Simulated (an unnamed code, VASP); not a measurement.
# Na2CaAs4O12 (P4/nbm) in two plane-wave programs, part 2 of 2

Wanted: the spread between two codes on one cell, functional and k mesh. Of the first pair: The structure shown is the start of the unnamed-code relaxation below; VASP solves that cell, so the two are compared at the walk's first step.

VASP 6.6.1 and the unnamed code.

So far. Step 3 (VASP: single point, PBEsol, start cell, pair 1): The run ends at a pressure of -3.36 GPa, with forces up to 0.21 eV/Å.

## (4) Side by side

Known differences besides the potentials themselves: the data sets hold 320 valence electrons in the unnamed code (on its default PAW (the set named soft_2) files) and 232 in VASP; the cutoff is 420 eV in the unnamed code and 520 eV in VASP (PREC = Accurate, projectors in real space); the unnamed code makes its cores anew for this functional, VASP keeps those of its PBE data sets. Total energies have different zeros and are not compared.

Forces on 7 of the 38 atoms, those with the largest forces and the largest differences (eV/Å; atoms numbered as in POSCAR):

```csv
atom,"unnamed code x, y, z","VASP x, y, z"
O16,"0.302, 0.342, -0.529","0.069, 0.120, -0.155"
O23,"-0.342, -0.302, -0.529","-0.120, -0.069, -0.155"
O24,"-0.342, -0.302, 0.529","-0.120, -0.069, 0.155"
O27,"0.342, 0.302, 0.529","0.120, 0.069, 0.155"
O29,"-0.342, 0.302, -0.529","-0.120, 0.069, -0.155"
O30,"0.342, -0.302, 0.529","0.120, -0.069, 0.155"
O32,"-0.302, -0.342, -0.529","-0.069, -0.120, -0.155"
```

The forces differ by 199 meV/Å r.m.s., where the r.m.s. force is 0.285 eV/Å in the unnamed code and 0.095 eV/Å in VASP: the atoms lie near their places of rest in VASP, so a percentage would say little (all taken over all components).

## (5) the unnamed code: relaxation, PBEsol

This run makes the geometry at which the two programs are then compared. The cell compared in this pair holds 510.04 Å³, against 537.81 Å³ for the pair before.

The structure compared here is the end of the unnamed-code relaxation.

This is the run of step 2 again, met here at its other cell.

## (6) VASP: single point, PBEsol, relaxed cell, pair 2

The same cell, functional, mesh and smearing now go to VASP, with its own data sets.

INCAR

```
SYSTEM = Na2CaAs4O12
PREC = Accurate
ENCUT = 600
EDIFF = 1E-06
NELM = 120
ISMEAR = -1
SIGMA = 0.01
LREAL = Auto
ALGO = Normal
GGA = PS
NBANDS = 144
LORBIT = 11
LWAVE = .FALSE.
LCHARG = .FALSE.
ISIF = 2
LASPH = .TRUE.
GGA_COMPAT = .FALSE.
EFERMI = MIDGAP
KPAR = 4
```

POSCAR

```
Na2CaAs4O12
1.0
    9.9285361509      0.0000000000      0.0000000000
    0.0000000000      9.9285361509      0.0000000000
    0.0000000000      0.0000000000      5.1741382485
Na Ca As O
4 2 8 24
Direct
    0.7500000000      0.2500000000      0.0000000000
    0.2500000000      0.2500000000      0.0000000000
    0.2500000000      0.7500000000      0.0000000000
    0.7500000000      0.7500000000      0.0000000000
    0.0000000000      0.0000000000      0.0000000000
    0.5000000000      0.5000000000      0.0000000000
    0.0000000000      0.7285457586      0.5000000000
    0.7714542414      0.5000000000      0.5000000000
    0.5000000000      0.7714542414      0.5000000000
    0.7285457586      0.0000000000      0.5000000000
    0.5000000000      0.2285457586      0.5000000000
    0.0000000000      0.2714542414      0.5000000000
    0.2714542414      0.0000000000      0.5000000000
    0.2285457586      0.5000000000      0.5000000000
    0.8839892176      0.6160107824      0.3478353172
    0.1929646740      0.9271612100      0.7434367214
    0.6160107824      0.8839892176      0.6521646828
    0.6929646740      0.5728387900      0.7434367214
    0.3070353260      0.4271612100      0.7434367214
    0.9271612100      0.8070353260      0.7434367214
    0.6160107824      0.1160107824      0.3478353172
    0.3070353260      0.5728387900      0.2565632786
    0.5728387900      0.3070353260      0.7434367214
    0.0728387900      0.8070353260      0.2565632786
    0.5728387900      0.6929646740      0.2565632786
    0.8839892176      0.3839892176      0.6521646828
    0.9271612100      0.1929646740      0.2565632786
    0.3839892176      0.1160107824      0.6521646828
    0.0728387900      0.1929646740      0.7434367214
    0.4271612100      0.3070353260      0.2565632786
    0.4271612100      0.6929646740      0.7434367214
    0.8070353260      0.0728387900      0.7434367214
    0.1160107824      0.6160107824      0.6521646828
    0.8070353260      0.9271612100      0.2565632786
    0.1929646740      0.0728387900      0.2565632786
    0.1160107824      0.3839892176      0.3478353172
    0.6929646740      0.4271612100      0.2565632786
    0.3839892176      0.8839892176      0.3478353172
```

KPOINTS

```
Automatic mesh
0
Gamma
3 3 5
0 0 0
```

PAW data sets: Na_pv, Ca_sv, As and O (PBE family, release 64).

The run is started by

```sh
> mpirun -np 4 vasp_std
```

Numbers of over 12 decimals in the logs are rounded to 6 here.

Log:

```text
[banner, memory and clock lines left out]
running    4 mpi-ranks, on    1 nodes
[...]
[... a notice as in an earlier step ...]

 LDA part: xc-table for (Slater+PW92), standard interpolation
 POSCAR, INCAR and KPOINTS ok, starting setup
[...]
entering main loop
       N       E                     dE             d eps       ncg     rms          rms(c)
DAV:   1     0.254415895796E+04    0.25442E+04   -0.12424E+05  2592   0.183E+03
DAV:   2     0.984831529510E+02   -0.24457E+04   -0.23168E+04  2944   0.452E+02
DAV:   3    -0.252683418395E+03   -0.35117E+03   -0.34430E+03  3000   0.186E+02
DAV:   4    -0.273162510723E+03   -0.20479E+02   -0.20208E+02  3536   0.475E+01
[...]
DAV:  15    -0.237345469971E+03   -0.11046E-04   -0.41658E-05  3416   0.253E-02    0.125E-02
DAV:  16    -0.237345474150E+03   -0.41783E-05   -0.12207E-05  3024   0.136E-02    0.623E-03
DAV:  17    -0.237345475041E+03   -0.89078E-06   -0.69700E-06  2944   0.718E-03
   1 F= -.23734548E+03 E0= -.23734548E+03  d E =0.000000E+00
```

From OUTCAR (step 6):

```text
  Total        5.3028136      5.3028136      9.4420884      0.0000000      0.0000000      0.0000000
  in kB       16.6574481     16.6574481     29.6599335      0.0000000      0.0000000      0.0000000
  external PRESSURE =      20.9916099 kB  Pullay stress =       0.0000000 kB

 POSITION                                       TOTAL-FORCE (eV/Angst)
 -----------------------------------------------------------------------------------
      7.44640      2.48213      0.00000        -0.000000     -0.000000      0.000000
      2.48213      2.48213      0.00000        -0.000000     -0.000000      0.000000
      2.48213      7.44640      0.00000        -0.000000     -0.000000      0.000000
      7.44640      7.44640      0.00000        -0.000000     -0.000000      0.000000
      0.00000      0.00000      0.00000        -0.000000     -0.000000      0.000000
      4.96427      4.96427      0.00000        -0.000000     -0.000000      0.000000
      0.00000      7.23339      2.58707        -0.000000     -0.234967      0.000000
      7.65941      4.96427      2.58707         0.234967     -0.000000      0.000000
      4.96427      7.65941      2.58707        -0.000000      0.234967      0.000000
      7.23339      0.00000      2.58707        -0.234967     -0.000000      0.000000
      4.96427      2.26912      2.58707        -0.000000     -0.234967      0.000000
      0.00000      2.69514      2.58707        -0.000000      0.234967      0.000000
      2.69514      0.00000      2.58707         0.234967     -0.000000      0.000000
      2.26912      4.96427      2.58707        -0.234967     -0.000000      0.000000
[...]
-----------------------------------------------------------------------------------
    total drift:                                0.000000      0.000000     -0.000000

  FREE ENERGIE OF THE ION-ELECTRON SYSTEM (eV)
  ---------------------------------------------------
  free  energy   TOTEN  =      -237.3454750406 eV

  energy  without entropy=     -237.3454750406  energy(sigma->0) =     -237.34547504

[... 1 part as in an earlier step ...]

[... 2 further parts left out ...]
[key lines of the parts left out:]
E-fermi :   2.2651
```

The run ends at a pressure of 2.10 GPa, with forces up to 0.56 eV/Å.

## (7) Differences

What differs besides the data sets and the points named for the pairs above, as far as they apply: the data sets hold 320 valence electrons in the unnamed code (on its default PAW (the set named soft_2) files) and 232 in VASP; the cutoff is 420 eV in the unnamed code and 600 eV in VASP (PREC = Accurate, projectors in real space); the unnamed code's pressure holds a Pulay correction, VASP's none. Total energies have different zeros and are not compared.

The two programs side by side:

```csv
quantity,unnamed code,VASP,difference
pressure (GPa),0.01,2.10,-2.09
gap on the k mesh (eV),2.897,2.863,+0.034
```

Forces on 7 of the 38 atoms, those with the largest forces and the largest differences (eV/Å; atoms numbered as in POSCAR):

```csv
atom,"unnamed code x, y, z","VASP x, y, z"
O16,"0.003, -0.004, 0.003","-0.259, -0.259, 0.427"
O23,"0.004, -0.003, 0.003","0.259, 0.259, 0.427"
O24,"0.004, -0.003, -0.003","0.259, 0.259, -0.427"
O27,"-0.004, 0.003, -0.003","-0.259, -0.259, -0.427"
O29,"0.004, 0.003, 0.003","0.259, -0.259, 0.427"
O30,"-0.004, -0.003, -0.003","-0.259, 0.259, -0.427"
O32,"-0.003, 0.004, 0.003","0.259, 0.259, 0.427"
```

The forces differ by 224 meV/Å r.m.s., where the r.m.s. force is 0.003 eV/Å in the unnamed code and 0.225 eV/Å in VASP: the atoms lie near their places of rest in the unnamed code, so a percentage would say little (all taken over all components). A gap on the mesh is an upper bound, since the band edges may lie between its points.

## (8) Outcome

| Property | Result |
| --- | --- |
| r.m.s. force difference (single point, PBEsol, start cell, pair 1) | 199 meV/Å |
| r.m.s. force difference (single point, PBEsol, relaxed cell, pair 2) | 100 % of the r.m.s. force |
| difference in pressure (single point, PBEsol, relaxed cell, pair 2) | -2.1 GPa |

**Reading.** The r.m.s. force difference is 100 % of the r.m.s. force (single point, PBEsol, relaxed cell, pair 2), beyond the 3 % picked in this series as the mark of a large difference. The data sets hold unlike numbers of valence electrons (320 in the unnamed code and 232 in VASP), so part of the differences may come from the potentials. What causes the difference of the single point, PBEsol, start cell, pair 1 pair stays open here. By the marks of this series, far apart in the single point, PBEsol, relaxed cell, pair 2 pair: the r.m.s. force difference, 100 % of the r.m.s. force and the difference in pressure, -2.1 GPa. What causes the difference of the single point, PBEsol, relaxed cell, pair 2 pair stays open here. Such differences can come from data sets, numerical settings and the points named under the comparisons, not from the functional's error against experiment.

[Lines on the potential files, build, host, timing and source positions are cut from VASP's logs without a mark.]

[Logs are printed without paths, hosts, clocks, repeated set-up lines and the standing remarks that a program may print on its own settings, such as how far it seeks lower states.]

[Hosts, paths, dates, database ids (printed as entryN), source tags and the programs' standing remarks are cut or masked in the printed files.]

[VASP runs that did not converge can be left out without a line of their own.]
